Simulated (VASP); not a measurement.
# Co2Pd (P-3m1) in VASP: notebook, part 2 of 2

VASP 6.6.1.

**4. Single point, PBEsol, collinear spin, ferromagnetic start**

INCAR reads:

```
PREC = Accurate
ENCUT = 520
EDIFF = 1E-6
ISMEAR = -1
SIGMA = 0.05
LREAL = F
LASPH = T
NELM = 150
ALGO = Normal
ISIF = 2
LWAVE = F
LCHARG = T
ISPIN = 2
MAGMOM = 0 2 2
LORBIT = 11
NUPDOWN = 4.0
LMAXMIX = 4
GGA = PS
LELF = T
LVHAR = T
NBANDS = 25
```

KPOINTS reads:

```
regular mesh
0
Gamma
  10 10 4
```

POSCAR reads:

```
Co2Pd
1.0
    2.6379305253      0.0000000000      0.0000000000
   -1.3189652627      2.2845148484      0.0000000000
    0.0000000000      0.0000000000      6.3193440000
Pd Co
1 2
Direct
    0.0000000000      0.0000000000      0.0000000000
    0.6666666667      0.3333333333      0.3497780000
    0.3333333333      0.6666666667      0.6502220000
```

Potentials or basis: VASP PAW PBE potentials, release 64 (Pd, Co).

Started as:

```bash
$ cat potpaw_PBE.64/Pd/POTCAR potpaw_PBE.64/Co/POTCAR > POTCAR
$ mpirun -np 1 vasp_std > vasp.out
```

OUTCAR:

```text
PREC = Accurate
   ENCUT = 520
   EDIFF = 1E-6
   ISMEAR = -1
   LREAL = F
   LASPH = T
   NELM = 150
   ISIF = 2
   ISPIN = 2
   LORBIT = 11
   NUPDOWN = 4.0
   GGA = PS

 ion  position               nearest neighbor table
   1  0.000  0.000  0.000-   2 2.68   3 2.68   2 2.68   3 2.68   2 2.68   3 2.68
   2  0.667  0.333  0.350-   3 2.43   3 2.43   3 2.43   1 2.68   1 2.68   1 2.68
   3  0.333  0.667  0.650-   2 2.43   2 2.43   2 2.43   1 2.68   1 2.68   1 2.68

  LATTYP: Found a hexagonal cell.
 ALAT       =     2.6379305253
 C/A-ratio  =     2.3955687761

  Lattice vectors:

 A1 = (   2.6379305253,   0.0000000000,   0.0000000000)
 A2 = (  -1.3189652627,   2.2845148484,   0.0000000000)
 A3 = (   0.0000000000,   0.0000000000,   6.3193440000)

Analysis of symmetry for initial positions (statically):
=====================================================================
 Subroutine PRICEL returns:
 Original cell was already a primitive cell.

 Routine SETGRP: Setting up the symmetry group for a
 hexagonal supercell.

 Subroutine GETGRP returns: Found 12 space group operations
 (whereof 12 operations were pure point group operations)
 out of a pool of 24 trial point group operations.

The static configuration has the point symmetry D_3d.

Analysis of symmetry for dynamics (positions and initial velocities):
=====================================================================
 Subroutine PRICEL returns:
 Original cell was already a primitive cell.

 Routine SETGRP: Setting up the symmetry group for a
 hexagonal supercell.

 Subroutine GETGRP returns: Found 12 space group operations
 (whereof 12 operations were pure point group operations)
 out of a pool of 24 trial point group operations.

The dynamic configuration has the point symmetry D_3d.

Analysis of structural, dynamic, and magnetic symmetry:
=====================================================================
 Subroutine PRICEL returns:
 Original cell was already a primitive cell.

 Routine SETGRP: Setting up the symmetry group for a
 hexagonal supercell.

 Subroutine GETGRP returns: Found 12 space group operations
 (whereof 12 operations were pure point group operations)
 out of a pool of 24 trial point group operations.

The overall configuration has the point symmetry D_3d.

 Subroutine INISYM returns: Found 12 space group operations
 (whereof 12 operations are pure point group operations),
 and found     1 'primitive' translations

----------------------------------------------------------------------------------------

                                     Primitive cell

  volume of cell :      38.0828

  direct lattice vectors                    reciprocal lattice vectors
     2.637930525  0.000000000  0.000000000     0.379085040  0.218864850  0.000000000
    -1.318965263  2.284514848  0.000000000     0.000000000  0.437729700  0.000000000
     0.000000000  0.000000000  6.319344000     0.000000000  0.000000000  0.158244273

  length of vectors
     2.637930525  2.637930525  6.319344000     0.437729700  0.437729700  0.158244273

  position of ions in fractional coordinates (direct lattice)
     0.000000000  0.000000000  0.000000000
     0.666666667  0.333333333  0.349778000
     0.333333333  0.666666667  0.650222000
[... 67 lines left out ...]
   NGXF,Y,Z  is equivalent  to a cutoff of  25.21, 25.21, 25.26 a.u.
 SYSTEM =  unknown system
   PREC   = accura    normal or accurate (medium, high low for compatibility)
   ISTART =      0    job   : 0-new  1-cont  2-samecut
   ICHARG =      2    charge: 1-file 2-atom 10-const
   ISPIN  =      2    spin polarized calculation?
   LNONCOLLINEAR =      F non collinear calculations
   LSORBIT =      F    spin-orbit coupling
   LASPH  =      T    aspherical Exc in radial PAW
   ENCUT  =  520.0 eV  38.22 Ry    6.18 a.u.   4.90  4.90 11.75*2*pi/ulx,y,z
   NELM   =    150;   NELMIN=  2; NELMDL= -5     # of ELM steps
   EDIFF  = 0.1E-05   stopping-criterion for ELM
   LREAL  =      F    real-space projection
   EDIFFG = 0.1E-04   stopping-criterion for IOM
   NSW    =      0    number of steps for IOM
   IBRION =     -1    ionic relax: 0-MD 1-quasi-New 2-CG
   NFREE  =      0    steps in history (QN), initial steepest desc. (CG)
   ISIF   =      2    stress and relaxation
   ISYM   =      2    0-nonsym 1-usesym 2-fastsym
   POTIM  = 0.5000    time-step for ionic-motion
   TEBEG  =    0.0;   TEEND  =   0.0 temperature during run
   PSTRESS=    0.0 pullay stress
   NELECT =      28.0000    total number of electrons
   NUPDOWN=       4.0000    fix difference up-down
   EMIN   =  10.00;   EMAX   =-10.00  energy-range for DOS
   EFERMI =   0.00;   METHOD = LEGACY
   ISMEAR =    -1;   SIGMA  =   0.05  broadening in eV -4-tet -1-fermi 0-gaus
   EFERMI_NEDOS =   21; number of points for ismear=-14 and -15
   IALGO  =     38    algorithm
   IMIX   =      4    mixing-type and parameters
     AMIX     =   0.40;   BMIX     =  1.00
     AMIX_MAG =   1.60;   BMIX_MAG =  1.00
  volume/ion in A,a.u.               =      12.69        85.67
  Fermi-wavevector in a.u.,A,eV,Ry     =   1.477580  2.792222 29.704828  2.183243
  Thomas-Fermi vector in A             =   2.591967
   LORBIT       =     11    0 simple, 1 ext, 2 COOP (PROOUT), +10 PAW based schemes
   GGA     = PS    functional components
   LHFCALC =     F    Hartree Fock is set to
   AEXX    =    0.0000 exact exchange contribution
   IVDW    =     0    specifies the selected vdW correction
   LEPSILON=     F    determine dielectric tensor
   LRPA    =     F    only Hartree local field effects (RPA)
 spin polarized calculation
  energy-cutoff  :      520.00
  volume of cell :       38.08
 maximum number of plane-waves:      1043
   NGX =  9   NGY =  9   NGZ = 23

 number of electron      27.9999999 magnetization       4.0000000

 Free energy of the ion-electron system (eV)
  ---------------------------------------------------
  ext. energy  EPLUGINS =         0.00000000
  ---------------------------------------------------
  free energy    TOTEN  =       -21.10460549 eV

  energy without entropy =      -21.08479586  energy(sigma->0) =      -21.09470068

 E-fermi :   9.5156     XC(G=0): -13.2342

 val. band max:        9.6363563614   @ k =   0.4000   0.0000   0.5000
 cond. band min:       9.5619492355   @ k =  -0.1000   0.3000   0.2500
 fundamental gap:     -0.0744071258
 Fermi energy:         9.7124297820

 spin component 1

 k-point     1 :       0.0000    0.0000    0.0000
  band No.  band energies     occupation
      1       1.2074      1.00000
      2       3.5559      1.00000
      3       4.3900      1.00000
      4       6.2359      1.00000
      5       6.2359      1.00000
      6       6.5061      1.00000
[... 661 lines left out ...]
     24      23.5681      0.00000
     25      26.2115      0.00000

 [... further k-points ...]

 spin component 2

 k-point     1 :       0.0000    0.0000    0.0000
  band No.  band energies     occupation
      1       1.2956      1.00000
      2       3.7491      1.00000
      3       4.9287      1.00000
      4       6.5437      1.00000
      5       6.5437      1.00000
      6       6.8884      1.00000
[... 661 lines left out ...]
     24      23.8773      0.00000
     25      26.4787      0.00000

 [... further k-points ...]
[... 5 lines left out ...]
  --------------------------------------------------------------------------------------
  -------------------------------------------------------------------------------------
  Total       -2.3831303     -2.3831303     -2.4351498      0.0000000      0.0000000     -0.0000000
  in kB     -100.2603084   -100.2603084   -102.4488131      0.0000000      0.0000000     -0.0000000
  external PRESSURE =    -100.9898100 kB  Pullay stress =       0.0000000 kB

 VOLUME and BASIS-vectors are now :
 -----------------------------------------------------------------------------
  energy-cutoff  :      520.00
  volume of cell :       38.08
      direct lattice vectors                 reciprocal lattice vectors
     2.637930525  0.000000000  0.000000000     0.379085040  0.218864850  0.000000000
    -1.318965263  2.284514848  0.000000000     0.000000000  0.437729700  0.000000000
     0.000000000  0.000000000  6.319344000     0.000000000  0.000000000  0.158244273

 POSITION                                       TOTAL-FORCE (eV/Angst)
 -----------------------------------------------------------------------------------
      0.00000      0.00000      0.00000        -0.000000      0.000000      0.000000
      1.31897      0.76150      2.21037        -0.000000      0.000000      0.018053
     -0.00000      1.52301      4.10898         0.000000     -0.000000     -0.018053
 -----------------------------------------------------------------------------------
    total drift:                                0.000000     -0.000000     -0.000000

  FREE ENERGIE OF THE ION-ELECTRON SYSTEM (eV)
  ---------------------------------------------------
  free  energy   TOTEN  =       -21.1046054946 eV

  energy  without entropy=      -21.0847958645  energy(sigma->0) =      -21.09470068

 total charge

# of ion       s       p       d       tot
------------------------------------------
    1        0.542   0.580   8.493   9.615
    2        0.449   0.436   7.196   8.081
    3        0.449   0.436   7.196   8.081
--------------------------------------------------
tot          1.441   1.453  22.885  25.778

 magnetization (x)

# of ion       s       p       d       tot
------------------------------------------
    1       -0.008  -0.022   0.351   0.321
    2       -0.007  -0.029   1.890   1.854
    3       -0.007  -0.029   1.890   1.854
--------------------------------------------------
tot         -0.021  -0.080   4.130   4.029
```

Run time: 2.6 min. Hardware: 1 thread of Intel Xeon 8259CL, shared host; peak memory 0.22 GiB.

Results:

- Free energy: -21.1046 eV
- Pressure: -10.1 GPa
- Largest force: 0.018 eV/Å
- Net moment: 4.00 μB per cell
- Site moments: Pd +0.32; Co +1.85 μB
- Valence electrons inside the program's atomic spheres: Pd 9.62; Co 8.08

Forces on the atoms (eV/Å):
```
Pd   0.000  0.000  0.000
Co   0.000  0.000  0.018
Co   0.000  0.000 -0.018
```

Stress tensor (GPa, compression positive):
```
-10.03   0.00   0.00
  0.00 -10.03   0.00
  0.00   0.00 -10.24
```

Caveat: the cell stands under tension; the PAW data sets were made with another functional, which shifts forces and pressure a little; the total moment is fixed, so each spin has its own Fermi level and the state may be an excited one.

**5. Single point, PBEsol, collinear spin, ferromagnetic start**

INCAR reads:

```
PREC     = Accurate       # precision mode
ENCUT    = 520            # plane-wave cutoff, eV
EDIFF    = 1E-6           # SCF threshold, eV
ISMEAR   = -1             # smearing method
SIGMA    = 0.05           # smearing width, eV
LREAL    = F              # projectors in reciprocal space
LASPH    = T              # aspherical terms in the spheres
NELM     = 150            # most SCF steps
ALGO     = Normal         # electronic algorithm
ISIF     = 2              # what is computed and relaxed
LWAVE    = F              # write WAVECAR
LCHARG   = F              # write CHGCAR
ISPIN    = 2              # spin polarisation
MAGMOM   = 0 2.5 2.5      # initial moments
LORBIT   = 11             # projections on sites
NUPDOWN  = 5.0            # fixed moment
LMAXMIX  = 4              # l up to which the mixer works
GGA      = PS             # functional
NBANDS   = 25             # bands
```

KPOINTS reads:

```
Automatic mesh
0
Gamma
  10 10 4
```

POSCAR is that of step 4.

Started as:

```bash
$ cat potpaw_PBE.64/Pd/POTCAR potpaw_PBE.64/Co/POTCAR > POTCAR
$ mpirun -np 1 vasp_std > vasp.out
```

Run time: 2.7 min. Hardware: 1 thread of Intel Xeon 8259CL, shared host; peak memory 0.22 GiB.

It converged, with:

* Free energy: -20.6968 eV
* Pressure: -5.7 GPa
* Largest force: 0.086 eV/Å
* Net moment: 5.00 μB per cell
* Site moments: Pd +0.64; Co +2.15 μB
* Valence electrons inside the program's atomic spheres: Pd 9.61; Co 8.06

Forces in eV/Å, atoms in the order of the input:
```
Pd   0.000  0.000  0.000
Co   0.000  0.000 -0.086
Co   0.000  0.000  0.086
```

Stress tensor (GPa, compression positive):
```
-5.25  0.00  0.00
 0.00 -5.25  0.00
 0.00  0.00 -6.50
```

Caveat: the cell stands under tension; the PAW data sets were made with another functional, which shifts forces and pressure a little; the total moment is fixed, so each spin has its own Fermi level and the state may be an excited one.

**6. Single point, PBEsol, collinear spin, ferromagnetic start**

INCAR reads:

```
PREC = Accurate
ENCUT = 520
EDIFF = 1E-6
ISMEAR = -1
SIGMA = 0.05
LREAL = False
LASPH = True
NELM = 150
ALGO = Normal
ISIF = 2
LWAVE = False
LCHARG = False
ISPIN = 2
MAGMOM = 0 3 3
LORBIT = 11
NUPDOWN = 6.0
LMAXMIX = 4
GGA = PS
NBANDS = 25
```

KPOINTS reads:

```
regular mesh
0
Gamma
  10 10 4
```

POSCAR is that of step 5.

Potentials or basis: VASP PAW PBE potentials, release 64 (Pd, Co).

Started as:

```bash
$ cat potpaw_PBE.64/Pd/POTCAR potpaw_PBE.64/Co/POTCAR > POTCAR
$ mpirun -np 1 vasp_std > vasp.out
```

Run time: 2.8 min. Hardware: 1 thread of Intel Xeon 8259CL, shared host; peak memory 0.21 GiB.

The run converged. Its results:

```
Free energy                                           : -19.5933 eV
Pressure                                              : 0.9 GPa
Largest force                                         : 0.374 eV/Å
Net moment                                            : 6.00 μB per cell
Site moments                                          : Pd +0.98; Co +2.42 μB
Valence electrons inside the program's atomic spheres : Pd 9.61; Co 8.04
```

Forces in eV/Å, atoms in the order of the input:
```
Pd   0.000  0.000  0.000
Co   0.000  0.000 -0.374
Co   0.000  0.000  0.374
```

Stress tensor (GPa, compression positive):
```
 1.69  0.00  0.00
 0.00  1.69  0.00
 0.00  0.00 -0.77
```

Caveat: the PAW data sets were made with another functional, which shifts forces and pressure a little; the total moment is fixed, so each spin has its own Fermi level and the state may be an excited one.

**7. Overview**

| fixed moment (μB) | pressure (GPa) | moment (μB) | largest force (eV/Å) |
| --- | --- | --- | --- |
| 2.0 | -15.0 | 2.00 | 0.34 |
| 3.0 | -12.4 | 3.00 | 0.23 |
| 4.0 | -10.1 | 4.00 | 0.02 |
| 5.0 | -5.7 | 5.00 | 0.09 |
| 6.0 | 0.9 | 6.00 | 0.37 |

Alike in all rows: task single point; level PBEsol; potentials or basis VASP PAW PBE potentials, release 64 (Pd, Co); spin collinear, ferromagnetic start; cell as given; k mesh 10 × 10 × 4; cutoff (eV) 520; smearing fermi-dirac 0.05 eV.

Caveats: the PAW data sets were made with another functional, which shifts forces and pressure a little; the total moment is fixed, so each spin has its own Fermi level and the state may be an excited one; the cell stands under tension (at least some runs).

Total energies depend on the potentials used, so only differences within one code and one set of settings carry meaning.
